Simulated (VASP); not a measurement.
# ZrV2 (Fd-3m) in VASP: further runs

The runs below take ZrV2 through single point, with PBEsol.

All numbers are computed with VASP 6.6.1; they aren't measurements. Logs are shortened: lines on timing, memory, paths and dates and some standing lists are left out, and cuts for length are marked.

## 1. Starting point

Symmetry: Fd-3m, No. 227, cubic system. Conventional cell: a = 7.430 Å, b = 7.430 Å, c = 7.430 Å, α = 90.00°, β = 90.00°, γ = 90.00°. Around V (site symmetry -3m) lie 6 V at 2.63 Å. Around Zr (site symmetry -43m) lie 12 V at 3.08 Å and 4 Zr at 3.22 Å.

## 2. Single point, PBEsol, collinear spin, typed start

INCAR reads:

```
PREC     = Accurate       # precision mode
ENCUT    = 520            # plane-wave cutoff, eV
EDIFF    = 1E-7           # SCF threshold, eV
ISMEAR   = -1             # smearing method
SIGMA    = 0.1            # smearing width, eV
LREAL    = False          # projectors in reciprocal space
LASPH    = True           # aspherical terms in the spheres
NELM     = 150            # most SCF steps
ALGO     = Normal         # electronic algorithm
ISIF     = 2              # what is computed and relaxed
LWAVE    = False          # write WAVECAR
LCHARG   = False          # write CHGCAR
ISPIN    = 2              # spin polarisation
MAGMOM   = 2 2 2 2 0 0    # initial moments
LORBIT   = 11             # projections on sites
LMAXMIX  = 4              # l up to which the mixer works
GGA      = PS             # functional
NBANDS   = 51             # bands
```

KPOINTS reads:

```
regular mesh
0
Gamma
  6 6 6
```

POSCAR reads:

```
ZrV2
1.0
    0.0000000000      3.7150000000      3.7150000000
    3.7150000000      0.0000000000      3.7150000000
    3.7150000000      3.7150000000      0.0000000000
V Zr
4 2
Direct
    0.1250000000      0.1250000000      0.1250000000
    0.6250000000      0.1250000000      0.1250000000
    0.1250000000      0.1250000000      0.6250000000
    0.1250000000      0.6250000000      0.1250000000
    0.5000000000      0.5000000000      0.5000000000
    0.7500000000      0.7500000000      0.7500000000
```

Potentials or basis: VASP PAW PBE potentials, release 64 (V_sv, Zr_sv).

Run with:

```console
$ cat potpaw_PBE.64/V_sv/POTCAR potpaw_PBE.64/Zr_sv/POTCAR > POTCAR
$ mpirun -np 1 vasp_std > vasp.out
```

OUTCAR:

```text
PREC = Accurate
   ENCUT = 520
   EDIFF = 1E-7
   ISMEAR = -1
   LREAL = False
   LASPH = True
   NELM = 150
   ISIF = 2
   ISPIN = 2
   LORBIT = 11
   GGA = PS

 ion  position               nearest neighbor table
   1  0.125  0.125  0.125-   2 2.63   3 2.63   4 2.63   3 2.63   4 2.63   2 2.63   6 3.08   5 3.08
                             6 3.08   5 3.08   6 3.08   5 3.08
   2  0.625  0.125  0.125-   1 2.63   3 2.63   4 2.63   1 2.63   3 2.63   4 2.63   5 3.08   6 3.08
                             5 3.08   5 3.08   6 3.08   6 3.08
   3  0.125  0.125  0.625-   1 2.63   1 2.63   2 2.63   4 2.63   4 2.63   2 2.63   6 3.08   5 3.08
                             6 3.08   5 3.08   6 3.08   5 3.08
   4  0.125  0.625  0.125-   1 2.63   3 2.63   1 2.63   2 2.63   3 2.63   2 2.63   5 3.08   6 3.08
                             5 3.08   6 3.08   6 3.08   5 3.08
   5  0.500  0.500  0.500-   1 3.08   3 3.08   4 3.08   1 3.08   2 3.08   3 3.08   1 3.08   2 3.08
                             4 3.08   2 3.08   3 3.08   4 3.08   6 3.22   6 3.22   6 3.22   6 3.22
   6  0.750  0.750  0.750-   2 3.08   3 3.08   4 3.08   1 3.08   2 3.08   4 3.08   1 3.08   2 3.08
                             3 3.08   1 3.08   3 3.08   4 3.08   5 3.22   5 3.22   5 3.22   5 3.22

  LATTYP: Found a face centered cubic cell.
 ALAT       =     7.4300000000

  Lattice vectors:

 A1 = (   0.0000000000,   3.7150000000,   3.7150000000)
 A2 = (   3.7150000000,   0.0000000000,   3.7150000000)
 A3 = (   3.7150000000,   3.7150000000,   0.0000000000)

Analysis of symmetry for initial positions (statically):
=====================================================================
 Subroutine PRICEL returns:
 Original cell was already a primitive cell.

 Routine SETGRP: Setting up the symmetry group for a
 face centered cubic supercell.

 Subroutine GETGRP returns: Found 48 space group operations
 (whereof 24 operations were pure point group operations)
 out of a pool of 48 trial point group operations.

The static configuration has the point symmetry T_d .
 The point group associated with its full space group is O_h .

Analysis of symmetry for dynamics (positions and initial velocities):
=====================================================================
 Subroutine PRICEL returns:
 Original cell was already a primitive cell.

 Routine SETGRP: Setting up the symmetry group for a
 face centered cubic supercell.

 Subroutine GETGRP returns: Found 48 space group operations
 (whereof 24 operations were pure point group operations)
 out of a pool of 48 trial point group operations.

The dynamic configuration has the point symmetry T_d .
 The point group associated with its full space group is O_h .

Analysis of structural, dynamic, and magnetic symmetry:
=====================================================================
 Subroutine PRICEL returns:
 Original cell was already a primitive cell.

 Routine SETGRP: Setting up the symmetry group for a
 face centered cubic supercell.

 Subroutine GETGRP returns: Found 48 space group operations
 (whereof 24 operations were pure point group operations)
 out of a pool of 48 trial point group operations.

The overall configuration has the point symmetry T_d .
 The point group associated with its full space group is O_h .

 Subroutine INISYM returns: Found 48 space group operations
 (whereof 24 operations are pure point group operations),
 and found     1 'primitive' translations

----------------------------------------------------------------------------------------

                                     Primitive cell

  volume of cell :     102.5431

  direct lattice vectors                    reciprocal lattice vectors
     0.000000000  3.715000000  3.715000000    -0.134589502  0.134589502  0.134589502
     3.715000000  0.000000000  3.715000000     0.134589502 -0.134589502  0.134589502
     3.715000000  3.715000000  0.000000000     0.134589502  0.134589502 -0.134589502

  length of vectors
     5.253803384  5.253803384  5.253803384     0.233115856  0.233115856  0.233115856

  position of ions in fractional coordinates (direct lattice)
     0.125000000  0.125000000  0.125000000
     0.625000000  0.125000000  0.125000000
     0.125000000  0.125000000  0.625000000
     0.125000000  0.625000000  0.125000000
     0.500000000  0.500000000  0.500000000
     0.750000000  0.750000000  0.750000000

[... 54 lines left out ...]
   number of dos      NEDOS =    301   number of ions     NIONS =      6
   total plane-waves  NPLWV =  64000
   dimension x,y,z NGX =    40 NGY =   40 NGZ =   40
   dimension x,y,z NGXF=    80 NGYF=   80 NGZF=   80
   ions per type =               4   2
   NGX,Y,Z   is equivalent  to a cutoff of  12.66, 12.66, 12.66 a.u.
   NGXF,Y,Z  is equivalent  to a cutoff of  25.31, 25.31, 25.31 a.u.
 SYSTEM =  unknown system
   PREC   = accura    normal or accurate (medium, high low for compatibility)
   ISTART =      0    job   : 0-new  1-cont  2-samecut
   ICHARG =      2    charge: 1-file 2-atom 10-const
   ISPIN  =      2    spin polarized calculation?
   LNONCOLLINEAR =      F non collinear calculations
   LSORBIT =      F    spin-orbit coupling
   LASPH  =      T    aspherical Exc in radial PAW
   ENCUT  =  520.0 eV  38.22 Ry    6.18 a.u.   9.77  9.77  9.77*2*pi/ulx,y,z
   NELM   =    150;   NELMIN=  2; NELMDL= -5     # of ELM steps
   EDIFF  = 0.1E-06   stopping-criterion for ELM
   LREAL  =      F    real-space projection
   EDIFFG = 0.1E-05   stopping-criterion for IOM
   NSW    =      0    number of steps for IOM
   IBRION =     -1    ionic relax: 0-MD 1-quasi-New 2-CG
   NFREE  =      0    steps in history (QN), initial steepest desc. (CG)
   ISIF   =      2    stress and relaxation
   ISYM   =      2    0-nonsym 1-usesym 2-fastsym
   POTIM  = 0.5000    time-step for ionic-motion
   TEBEG  =    0.0;   TEEND  =   0.0 temperature during run
   PSTRESS=    0.0 pullay stress
   NELECT =      76.0000    total number of electrons
   NUPDOWN=      -1.0000    fix difference up-down
   EMIN   =  10.00;   EMAX   =-10.00  energy-range for DOS
   EFERMI =   0.00;   METHOD = LEGACY
   ISMEAR =    -1;   SIGMA  =   0.10  broadening in eV -4-tet -1-fermi 0-gaus
   EFERMI_NEDOS =   21; number of points for ismear=-14 and -15
   IALGO  =     38    algorithm
   IMIX   =      4    mixing-type and parameters
     AMIX     =   0.40;   BMIX     =  1.00
     AMIX_MAG =   1.60;   BMIX_MAG =  1.00
  volume/ion in A,a.u.               =      17.09       115.33
  Fermi-wavevector in a.u.,A,eV,Ry     =   1.481530  2.799686 29.863864  2.194932
  Thomas-Fermi vector in A             =   2.595429
   LORBIT       =     11    0 simple, 1 ext, 2 COOP (PROOUT), +10 PAW based schemes
   GGA     = PS    functional components
   LHFCALC =     F    Hartree Fock is set to
   AEXX    =    0.0000 exact exchange contribution
   IVDW    =     0    specifies the selected vdW correction
   LEPSILON=     F    determine dielectric tensor
   LRPA    =     F    only Hartree local field effects (RPA)
 spin polarized calculation
  energy-cutoff  :      520.00
  volume of cell :      102.54
 maximum number of plane-waves:      2788
   NGX = 19   NGY = 19   NGZ = 19

 number of electron      75.9999994 magnetization       0.0007711

 number of electron      75.9999994 magnetization      -0.0001485

 Free energy of the ion-electron system (eV)
  ---------------------------------------------------
  ext. energy  EPLUGINS =         0.00000000
  ---------------------------------------------------
  free energy    TOTEN  =       -56.43404293 eV

  energy without entropy =      -56.00957789  energy(sigma->0) =      -56.22181041

 E-fermi :   8.6863     XC(G=0): -12.1110

 val. band max:        8.6679243371   @ k =  -0.3333   0.5000   0.1667
 cond. band min:       8.6871982800   @ k =  -0.3333   0.5000   0.1667
 fundamental gap:      0.0192739429
 Fermi energy:         8.6862844992

 spin component 1

 k-point     1 :       0.0000    0.0000    0.0000
  band No.  band energies     occupation
      1     -54.6586      1.00000
      2     -54.5088      1.00000
      3     -54.5088      1.00000
      4     -54.5088      1.00000
      5     -39.1948      1.00000
      6     -39.1042      1.00000
[... 837 lines left out ...]
     49      11.5917      0.00000
     50      11.5917      0.00000
 Fermi energy:         8.6862844992

 spin component 2

 k-point     1 :       0.0000    0.0000    0.0000
  band No.  band energies     occupation
      1     -54.6586      1.00000
      2     -54.5089      1.00000
      3     -54.5089      1.00000
      4     -54.5089      1.00000
      5     -39.1948      1.00000
      6     -39.1042      1.00000
[... 837 lines left out ...]
     49      11.5917      0.00000
     50      11.5917      0.00000
 [bands above 50 left out]

------------------------ aborting loop because EDIFF is reached ----------------------------------------

  FORCE on cell =-STRESS in cart. coord.  units (eV):
  Direction    XX          YY          ZZ          XY          YZ          ZX
  --------------------------------------------------------------------------------------
  -------------------------------------------------------------------------------------
  Total       -5.4373788     -5.4373788     -5.4373788      0.0000000      0.0000000      0.0000000
  in kB      -84.9559353    -84.9559353    -84.9559353      0.0000000      0.0000000      0.0000000
  external PRESSURE =     -84.9559353 kB  Pullay stress =       0.0000000 kB

 VOLUME and BASIS-vectors are now :
 -----------------------------------------------------------------------------
  energy-cutoff  :      520.00
  volume of cell :      102.54
      direct lattice vectors                 reciprocal lattice vectors
     0.000000000  3.715000000  3.715000000    -0.134589502  0.134589502  0.134589502
     3.715000000  0.000000000  3.715000000     0.134589502 -0.134589502  0.134589502
     3.715000000  3.715000000  0.000000000     0.134589502  0.134589502 -0.134589502

 POSITION                                       TOTAL-FORCE (eV/Angst)
 -----------------------------------------------------------------------------------
      0.92875      0.92875      0.92875         0.000000      0.000000      0.000000
      0.92875      2.78625      2.78625         0.000000      0.000000      0.000000
      2.78625      2.78625      0.92875         0.000000      0.000000      0.000000
      2.78625      0.92875      2.78625         0.000000      0.000000      0.000000
      3.71500      3.71500      3.71500        -0.000000     -0.000000     -0.000000
      5.57250      5.57250      5.57250         0.000000      0.000000      0.000000
 -----------------------------------------------------------------------------------
    total drift:                                0.000000     -0.000000      0.000000

  FREE ENERGIE OF THE ION-ELECTRON SYSTEM (eV)
  ---------------------------------------------------
  free  energy   TOTEN  =       -56.4340429326 eV

  energy  without entropy=      -56.0095778923  energy(sigma->0) =      -56.22181041

 total charge

# of ion       s       p       d       tot
------------------------------------------
    1        2.347   6.180   3.060  11.588
    2        2.347   6.180   3.060  11.588
    3        2.347   6.180   3.060  11.588
    4        2.347   6.180   3.060  11.588
    5        2.220   5.972   1.613   9.805
    6        2.220   5.972   1.613   9.805
--------------------------------------------------
tot         13.828  36.667  15.467  65.962

 magnetization (x)

# of ion       s       p       d       tot
------------------------------------------
    1       -0.000  -0.000  -0.000  -0.000
    2       -0.000  -0.000  -0.000  -0.000
    3       -0.000  -0.000  -0.000  -0.000
    4       -0.000  -0.000  -0.000  -0.000
    5        0.000  -0.000   0.000   0.000
    6        0.000  -0.000   0.000   0.000
--------------------------------------------------
tot         -0.000  -0.000  -0.000  -0.000
```

It took 4.1 min on 1 thread of Intel Xeon Platinum 8488C (Sapphire Rapids), shared host; peak memory 0.36 GiB.

Results:

| Property | Result |
| --- | --- |
| Free energy | -56.4340 eV |
| Pressure | -8.5 GPa |
| Band gap on the k mesh | none (metal or under the smearing width) |
| Net moment | 0.00 μB per cell |
| Valence electrons inside the program's atomic spheres | V 11.59; Zr 9.80 |

Levels at points of the mesh, in eV from the Fermi level:
Spin up:
| k point | band 35 | band 36 | band 37 | band 38 | band 39 | band 40 | band 41 | band 42 |
| --- | --- | --- | --- | --- | --- | --- | --- | --- |
| (0.00, 0.00, 0.00) | -0.47 | -0.47 | 0.37 | 0.37 | 0.37 | 1.46 | 1.46 | 1.46 |
| (0.50, 0.00, 0.00) | -0.32 | -0.28 | -0.28 | -0.06 | 0.11 | 0.11 | 1.76 | 1.76 |
| (0.50, 0.50, 0.00) | -0.42 | -0.42 | -0.34 | -0.34 | -0.08 | -0.08 | 0.55 | 0.55 |
Spin down:
```csv
k point,band 35,band 36,band 37,band 38,band 39,band 40,band 41,band 42
"(0.00, 0.00, 0.00)",-0.47,-0.47,0.37,0.37,0.37,1.46,1.46,1.46
"(0.50, 0.00, 0.00)",-0.32,-0.28,-0.28,-0.06,0.11,0.11,1.76,1.76
"(0.50, 0.50, 0.00)",-0.42,-0.42,-0.34,-0.34,-0.08,-0.08,0.55,0.55
```

Caveat: the PAW data sets were made with another functional, which shifts forces and pressure a little.

## 3. Single point, PBEsol, collinear spin, typed start (parallel moments scaled by 0.1, free total moment)

INCAR reads:

```
  PREC = Accurate
  ENCUT = 520
  EDIFF = 1E-7
  ISMEAR = -1
  SIGMA = 0.1
  LREAL = False
  LASPH = True
  NELM = 150
  ALGO = Normal
  ISIF = 2
  LWAVE = False
  LCHARG = True
  ISPIN = 2
  MAGMOM = 0.2 0.2 0.2 0.2 0 0
  LORBIT = 11
  LMAXMIX = 4
  GGA = PS
  LELF = True
  LVHAR = True
  NBANDS = 51
```

KPOINTS is that of step 2.

POSCAR is that of step 2.

Potentials or basis: VASP PAW PBE potentials, release 64 (V_sv, Zr_sv).

Run with:

```console
$ cat potpaw_PBE.64/V_sv/POTCAR potpaw_PBE.64/Zr_sv/POTCAR > POTCAR
$ mpirun -np 1 vasp_std > vasp.out
```

Run time: 4.6 min. Hardware: 1 thread of Intel Xeon Platinum 8488C (Sapphire Rapids), shared host; peak memory 0.35 GiB.

The run converged. Its results:

- Free energy: -56.4340 eV
- Pressure: -8.5 GPa
- Band gap on the k mesh: none (metal or under the smearing width)
- Net moment: 0.00 μB per cell
- Valence electrons inside the program's atomic spheres: V 11.59; Zr 9.80

Levels at points of the mesh, in eV from the Fermi level:
Spin up:
```csv
k point,band 35,band 36,band 37,band 38,band 39,band 40,band 41,band 42
"(0.00, 0.00, 0.00)",-0.47,-0.47,0.37,0.37,0.37,1.46,1.46,1.46
"(0.50, 0.00, 0.00)",-0.32,-0.28,-0.28,-0.06,0.11,0.11,1.76,1.76
"(0.50, 0.50, 0.00)",-0.42,-0.42,-0.34,-0.34,-0.08,-0.08,0.55,0.55
```
Spin down:
| k point | band 35 | band 36 | band 37 | band 38 | band 39 | band 40 | band 41 | band 42 |
| --- | --- | --- | --- | --- | --- | --- | --- | --- |
| (0.00, 0.00, 0.00) | -0.47 | -0.47 | 0.37 | 0.37 | 0.37 | 1.46 | 1.46 | 1.46 |
| (0.50, 0.00, 0.00) | -0.32 | -0.28 | -0.28 | -0.06 | 0.11 | 0.11 | 1.76 | 1.76 |
| (0.50, 0.50, 0.00) | -0.42 | -0.42 | -0.34 | -0.34 | -0.08 | -0.08 | 0.55 | 0.55 |

Caveat: the PAW data sets were made with another functional, which shifts forces and pressure a little.
